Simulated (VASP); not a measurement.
# ScB2 (P6/mmm) in VASP: further runs

ScB2 is run at these levels: LDA; tasks: single point, relaxation of cell and atoms.

Everything below comes from runs of VASP 6.6.1. Logs are shortened: lines on timing, memory, paths and dates and some standing lists are left out, and cuts for length are marked.

### Step 1. The cell of the first run

Symmetry: P6/mmm, No. 191, hexagonal system. The conventional cell has a = 3.100 Å, b = 3.100 Å, c = 3.453 Å, α = 90.00°, β = 90.00°, γ = 120.00°. Sc (site symmetry 6/mmm) has 12 B at 2.49 Å and 6 Sc at 3.10 Å within 3.3 Å. B (site symmetry -6m2) has 3 B at 1.79 Å and 6 Sc at 2.49 Å within 2.5 Å.

### Step 2. Single point, LDA

The input, INCAR:

```
ALGO = Normal
EDIFF = 1E-7
ENCUT = 520
ISIF = 2
ISMEAR = -1
LASPH = True
LCHARG = False
LREAL = False
LWAVE = False
NBANDS = 16
NELM = 60
PREC = Accurate
SIGMA = 0.05
```

The input, KPOINTS:

```
k-points
0
Gamma
  14 14 11
```

The input, POSCAR:

```
ScB2
1.0
    3.1001594640      0.0000000000      0.0000000000
   -1.5500797320      2.6848168516      0.0000000000
    0.0000000000      0.0000000000      3.4532683904
Sc B
1 2
Direct
    0.0000000000      0.0000000000      0.0000000000
    0.6666666667      0.3333333333      0.5000000000
    0.3333333333      0.6666666667      0.5000000000
```

Potentials or basis: VASP PAW LDA potentials, release 64 (Sc_sv, B).

On the command line:

```sh
$ cat potpaw_LDA.64/Sc_sv/POTCAR potpaw_LDA.64/B/POTCAR > POTCAR
$ mpirun -np 1 vasp_std > vasp.out
```

OUTCAR:

```text
EDIFF = 1E-7
   ENCUT = 520
   ISIF = 2
   ISMEAR = -1
   LASPH = True
   LREAL = False
   NELM = 60
   PREC = Accurate

 ion  position               nearest neighbor table
   1  0.000  0.000  0.000-   2 2.49   3 2.49   2 2.49   3 2.49   3 2.49   3 2.49   2 2.49   2 2.49
                             2 2.49   2 2.49   3 2.49   3 2.49
   2  0.667  0.333  0.500-   3 1.79   3 1.79   3 1.79   1 2.49   1 2.49   1 2.49   1 2.49   1 2.49
                             1 2.49
   3  0.333  0.667  0.500-   2 1.79   2 1.79   2 1.79   1 2.49   1 2.49   1 2.49   1 2.49   1 2.49
                             1 2.49

  LATTYP: Found a hexagonal cell.
 ALAT       =     3.1001594640
 C/A-ratio  =     1.1139002463

  Lattice vectors:

 A1 = (   3.1001594640,   0.0000000000,   0.0000000000)
 A2 = (  -1.5500797320,   2.6848168516,   0.0000000000)
 A3 = (   0.0000000000,   0.0000000000,   3.4532683904)

Analysis of symmetry for initial positions (statically):
=====================================================================
 Subroutine PRICEL returns:
 Original cell was already a primitive cell.

 Routine SETGRP: Setting up the symmetry group for a
 hexagonal supercell.

 Subroutine GETGRP returns: Found 24 space group operations
 (whereof 24 operations were pure point group operations)
 out of a pool of 24 trial point group operations.

The static configuration has the point symmetry D_6h.

Analysis of symmetry for dynamics (positions and initial velocities):
=====================================================================
 Subroutine PRICEL returns:
 Original cell was already a primitive cell.

 Routine SETGRP: Setting up the symmetry group for a
 hexagonal supercell.

 Subroutine GETGRP returns: Found 24 space group operations
 (whereof 24 operations were pure point group operations)
 out of a pool of 24 trial point group operations.

The dynamic configuration has the point symmetry D_6h.

 Subroutine INISYM returns: Found 24 space group operations
 (whereof 24 operations are pure point group operations),
 and found     1 'primitive' translations

----------------------------------------------------------------------------------------

                                     Primitive cell

  volume of cell :      28.7428

  direct lattice vectors                    reciprocal lattice vectors
     3.100159464  0.000000000  0.000000000     0.322564052  0.186232443  0.000000000
    -1.550079732  2.684816852  0.000000000     0.000000000  0.372464885  0.000000000
     0.000000000  0.000000000  3.453268390     0.000000000  0.000000000  0.289580735

  length of vectors
     3.100159464  3.100159464  3.453268390     0.372464885  0.372464885  0.289580735

  position of ions in fractional coordinates (direct lattice)
     0.000000000  0.000000000  0.000000000
     0.666666667  0.333333333  0.500000000
     0.333333333  0.666666667  0.500000000

  ion indices of the primitive-cell ions
   primitive index   ion index
                 1           1
                 2           2
                 3           3

----------------------------------------------------------------------------------------

 KPOINTS: k-points

Automatic generation of k-mesh.
 Grid dimensions read from file:
 generate k-points for:   14   14   11

 Generating k-lattice:

  Cartesian coordinates                     Fractional coordinates (reciprocal lattice)
     0.023040289  0.013302317  0.000000000     0.071428571  0.000000000  0.000000000
     0.000000000  0.026604635  0.000000000     0.000000000  0.071428571  0.000000000
     0.000000000  0.000000000  0.026325521     0.000000000  0.000000000  0.090909091

  Length of vectors
     0.026604635  0.026604635  0.026325521

  Shift w.r.t. Gamma in fractional coordinates (k-lattice)
     0.000000000  0.000000000  0.000000000

 Subroutine IBZKPT returns following result:
 ===========================================

 Found    144 irreducible k-points:

 Following reciprocal coordinates:
            Coordinates               Weight
  0.000000  0.000000  0.000000      1.000000
  0.071429 -0.000000  0.000000      6.000000
  0.142857 -0.000000  0.000000      6.000000
  0.214286 -0.000000  0.000000      6.000000
  0.285714  0.000000  0.000000      6.000000
  0.357143 -0.000000  0.000000      6.000000
[... 16 lines left out ...]
  0.285714  0.285714  0.000000      6.000000
  0.357143  0.285714  0.000000      6.000000
 [... further k-points ...]
   k-points           NKPTS =    144   k-points in BZ     NKDIM =    144   number of bands    NBANDS=     16
   number of dos      NEDOS =    301   number of ions     NIONS =      3
   total plane-waves  NPLWV =  16128
   dimension x,y,z NGX =    24 NGY =   24 NGZ =   28
   dimension x,y,z NGXF=    48 NGYF=   48 NGZF=   56
   ions per type =               1   2
   NGX,Y,Z   is equivalent  to a cutoff of  12.87, 12.87, 13.48 a.u.
   NGXF,Y,Z  is equivalent  to a cutoff of  25.74, 25.74, 26.96 a.u.
 SYSTEM =  unknown system
   PREC   = accura    normal or accurate (medium, high low for compatibility)
   ISTART =      0    job   : 0-new  1-cont  2-samecut
   ICHARG =      2    charge: 1-file 2-atom 10-const
   ISPIN  =      1    spin polarized calculation?
   LNONCOLLINEAR =      F non collinear calculations
   LSORBIT =      F    spin-orbit coupling
   LASPH  =      T    aspherical Exc in radial PAW
   ENCUT  =  520.0 eV  38.22 Ry    6.18 a.u.   5.76  5.76  6.42*2*pi/ulx,y,z
   NELM   =     60;   NELMIN=  2; NELMDL= -5     # of ELM steps
   EDIFF  = 0.1E-06   stopping-criterion for ELM
   LREAL  =      F    real-space projection
   EDIFFG = 0.1E-05   stopping-criterion for IOM
   NSW    =      0    number of steps for IOM
   IBRION =     -1    ionic relax: 0-MD 1-quasi-New 2-CG
   NFREE  =      0    steps in history (QN), initial steepest desc. (CG)
   ISIF   =      2    stress and relaxation
   ISYM   =      2    0-nonsym 1-usesym 2-fastsym
   POTIM  = 0.5000    time-step for ionic-motion
   TEBEG  =    0.0;   TEEND  =   0.0 temperature during run
   PSTRESS=    0.0 pullay stress
   NELECT =      17.0000    total number of electrons
   NUPDOWN=      -1.0000    fix difference up-down
   EMIN   =  10.00;   EMAX   =-10.00  energy-range for DOS
   EFERMI =   0.00;   METHOD = LEGACY
   ISMEAR =    -1;   SIGMA  =   0.05  broadening in eV -4-tet -1-fermi 0-gaus
   EFERMI_NEDOS =   21; number of points for ismear=-14 and -15
   IALGO  =     38    algorithm
   IMIX   =      4    mixing-type and parameters
     AMIX     =   0.40;   BMIX     =  1.00
     AMIX_MAG =   1.60;   BMIX_MAG =  1.00
  volume/ion in A,a.u.               =       9.58        64.66
  Fermi-wavevector in a.u.,A,eV,Ry     =   1.374194  2.596851 25.693376  1.888410
  Thomas-Fermi vector in A             =   2.499643
   LORBIT       =      0    0 simple, 1 ext, 2 COOP (PROOUT), +10 PAW based schemes
   GGA     = CA    functional components
   LHFCALC =     F    Hartree Fock is set to
   AEXX    =    0.0000 exact exchange contribution
   IVDW    =     0    specifies the selected vdW correction
   LEPSILON=     F    determine dielectric tensor
   LRPA    =     F    only Hartree local field effects (RPA)
 non-spin polarized calculation
  energy-cutoff  :      520.00
  volume of cell :       28.74
 maximum number of plane-waves:       786
 NGX is ok and might be reduce to    24
   NGX = 11   NGY = 11   NGZ = 13

 number of electron      17.0000002 magnetization

 Free energy of the ion-electron system (eV)
  ---------------------------------------------------
  ext. energy  EPLUGINS =         0.00000000
  ---------------------------------------------------
  free energy    TOTEN  =       -24.39193288 eV

  energy without entropy =      -24.38441428  energy(sigma->0) =      -24.38817358

 E-fermi :   6.2644     XC(G=0): -12.3268

 val. band max:        6.2451471507   @ k =   0.2143   0.1429   0.3636
 cond. band min:       6.2735424419   @ k =   0.2857   0.2143   0.1818
 fundamental gap:      0.0283952912
 Fermi energy:         6.2643683445

 k-point     1 :       0.0000    0.0000    0.0000
  band No.  band energies     occupation
      1     -41.2030      2.00000
      2     -20.3010      2.00000
      3     -19.9308      2.00000
      4     -19.9308      2.00000
      5      -5.3655      2.00000
      6       4.8187      2.00000
[... 8 lines left out ...]
     15      13.0526      0.00000
     16      13.7649      0.00000

 k-point     2 :       0.0714   -0.0000    0.0000
  band No.  band energies     occupation
      1     -41.1986      2.00000
      2     -20.2954      2.00000
      3     -19.9627      2.00000
      4     -19.9377      2.00000
      5      -5.2684      2.00000
      6       4.7735      2.00000
[... 8 lines left out ...]
     15      13.6164      0.00000
     16      14.1003      0.00000

 k-point     3 :       0.1429   -0.0000    0.0000
  band No.  band energies     occupation
      1     -41.1863      2.00000
      2     -20.2796      2.00000
      3     -20.0513      2.00000
      4     -19.9570      2.00000
      5      -4.9823      2.00000
      6       4.2096      2.00000
[... 8 lines left out ...]
     15      14.8145      0.00000
     16      14.9416      0.00000

 k-point     4 :       0.2143   -0.0000    0.0000
  band No.  band energies     occupation
      1     -41.1685      2.00000
      2     -20.2567      2.00000
      3     -20.1769      2.00000
      4     -19.9848      2.00000
      5      -4.5219      2.00000
      6       3.1553      2.00000
[... 8 lines left out ...]
     15      14.3701      0.00000
     16      16.2377      0.00000
[... 324 lines left out ...]
 k-point    22 :       0.3571    0.2143    0.0000
  band No.  band energies     occupation
      1     -41.1069      2.00000
      2     -20.4575      2.00000
      3     -20.2176      2.00000
      4     -20.1778      2.00000
      5      -1.3072      2.00000
      6      -0.3382      2.00000
[... 8 lines left out ...]
     15      16.0933      0.00000
     16      17.1729      0.00000

 k-point    23 :       0.2857    0.2857    0.0000
  band No.  band energies     occupation
      1     -41.1060      2.00000
      2     -20.4225      2.00000
      3     -20.2621      2.00000
      4     -20.1765      2.00000
      5      -1.3777      2.00000
      6       0.1968      2.00000
[... 8 lines left out ...]
     15      16.5718      0.00000
     16      17.9157      0.00000

 k-point    24 :       0.3571    0.2857    0.0000
  band No.  band energies     occupation
      1     -41.1032      2.00000
      2     -20.4013      2.00000
      3     -20.3066      2.00000
      4     -20.1730      2.00000
      5      -0.6289      2.00000
      6      -0.3832      2.00000
[... 8 lines left out ...]
     15      17.1095      0.00000
     16      17.9030      0.00000

 [... further k-points ...]

------------------------ aborting loop because EDIFF is reached ----------------------------------------

  FORCE on cell =-STRESS in cart. coord.  units (eV):
  Direction    XX          YY          ZZ          XY          YZ          ZX
  --------------------------------------------------------------------------------------
  -------------------------------------------------------------------------------------
  Total        0.1203647      0.1203647      0.1601327      0.0000000      0.0000000      0.0000000
  in kB        6.7093564      6.7093564      8.9260977      0.0000000      0.0000000      0.0000000
  external PRESSURE =       7.4482702 kB  Pullay stress =       0.0000000 kB

 VOLUME and BASIS-vectors are now :
 -----------------------------------------------------------------------------
  energy-cutoff  :      520.00
  volume of cell :       28.74
      direct lattice vectors                 reciprocal lattice vectors
     3.100159464  0.000000000  0.000000000     0.322564052  0.186232443  0.000000000
    -1.550079732  2.684816852  0.000000000     0.000000000  0.372464885  0.000000000
     0.000000000  0.000000000  3.453268390     0.000000000  0.000000000  0.289580735

 POSITION                                       TOTAL-FORCE (eV/Angst)
 -----------------------------------------------------------------------------------
      0.00000      0.00000      0.00000        -0.000000      0.000000      0.000000
      1.55008      0.89494      1.72663        -0.000000      0.000000      0.000000
     -0.00000      1.78988      1.72663         0.000000      0.000000      0.000000
 -----------------------------------------------------------------------------------
    total drift:                               -0.000000      0.000000     -0.000000

  FREE ENERGIE OF THE ION-ELECTRON SYSTEM (eV)
  ---------------------------------------------------
  free  energy   TOTEN  =       -24.3919328758 eV

  energy  without entropy=      -24.3844142843  energy(sigma->0) =      -24.38817358
```

It took 44 s on 1 thread of Intel Xeon Platinum 8488C (Sapphire Rapids), shared host; peak memory 0.18 GiB.

What came out:

```yaml
Free_energy: -24.3919 eV
Pressure: 0.7 GPa
Band_gap_on_the_k_mesh: zero (an odd number of electrons rules out a gap without spin polarisation)
```

### Step 3. Relaxation of cell and atoms, LDA

This run uses another cell than the first one, of 10.10 Å³/atom.

The input, INCAR:

```
PREC = Accurate
ENCUT = 600
EDIFF = 1E-7
ISMEAR = -1
SIGMA = 0.05
LREAL = False
LASPH = True
NELM = 80
ALGO = Normal
ISIF = 3
LWAVE = False
LCHARG = False
GGA = CA
IBRION = 2
NSW = 80
EDIFFG = -0.01
```

The input, KPOINTS:

```
regular mesh
0
Gamma
  14 14 11
```

The input, POSCAR:

```
ScB2
1.0
    3.1454106000      0.0000000000      0.0000000000
   -1.5727053000      2.7240055000      0.0000000000
    0.0000000000      0.0000000000      3.5353973000
Sc B
1 2
Direct
    0.0000000000      0.0000000000      0.0000000000
    0.6666666700      0.3333333300      0.5000000000
    0.3333333300      0.6666666700      0.5000000000
```

Potentials or basis: VASP PAW LDA potentials, release 64 (Sc_sv, B).

On the command line:

```sh
$ cat potpaw_LDA.64/Sc_sv/POTCAR potpaw_LDA.64/B/POTCAR > POTCAR
$ mpirun -np 1 vasp_std > vasp.out
```

Run time: 4.9 min. Hardware: 1 thread of Intel Xeon Platinum 8488C (Sapphire Rapids), shared host; peak memory 0.2 GiB.

Results (log left out):

```yaml
Free_energy: -24.3944 eV
Relaxed_volume: 9.62 Å³/atom
Relaxed_cell: a = 3.104 Å, b = 3.104 Å, c = 3.461 Å, α = 90.00°, β = 90.00°, γ = 120.00°
Space_group_after_relaxing_to_0.1_Å: P6/mmm (No. 191)
Energy_gained_by_relaxing: 14.6 meV/atom
Ionic_steps: 7
Pressure_after_relaxing: -0.1 GPa
Band_gap_on_the_k_mesh: zero (an odd number of electrons rules out a gap without spin polarisation)
```

The path:
```tsv
step	energy change (eV)	largest force (eV/Å)	pressure (GPa)	volume (Å³)
1	0.0000	0.0000	-9.27	30.29
2	-0.0159	0.0000	8.54	27.80
3	-0.0431	0.0000	0.01	28.87
4	-0.0430	0.0000	0.22	28.84
5	-0.0439	0.0000	0.18	28.83
6	-0.0439	0.0000	0.18	28.83
7	-0.0439	0.0000	-0.14	28.87
```

Final structure:
```
CELL_PARAMETERS angstrom
3.10361 0.00000 0.00000
-1.55181 2.68781 0.00000
0.00000 0.00000 3.46059
ATOMIC_POSITIONS crystal
Sc 0.00000 0.00000 0.00000
B 0.66667 0.33333 0.50000
B 0.33333 0.66667 0.50000
```

Levels at points of the mesh, in eV from the Fermi level:
```
           k point  band 5  band 6  band 7  band 8  band 9  band 10  band 11  band 12
(0.00, 0.00, 0.00)  -11.62   -1.46   -0.94   -0.94   -0.47     4.24     4.24     5.05
(0.50, 0.00, 0.00)   -7.62   -7.53   -1.97   -1.90   -0.50     3.53     3.82     5.24
```

The gap in the log of VASP goes by the Fermi energy; the results here count the filled bands.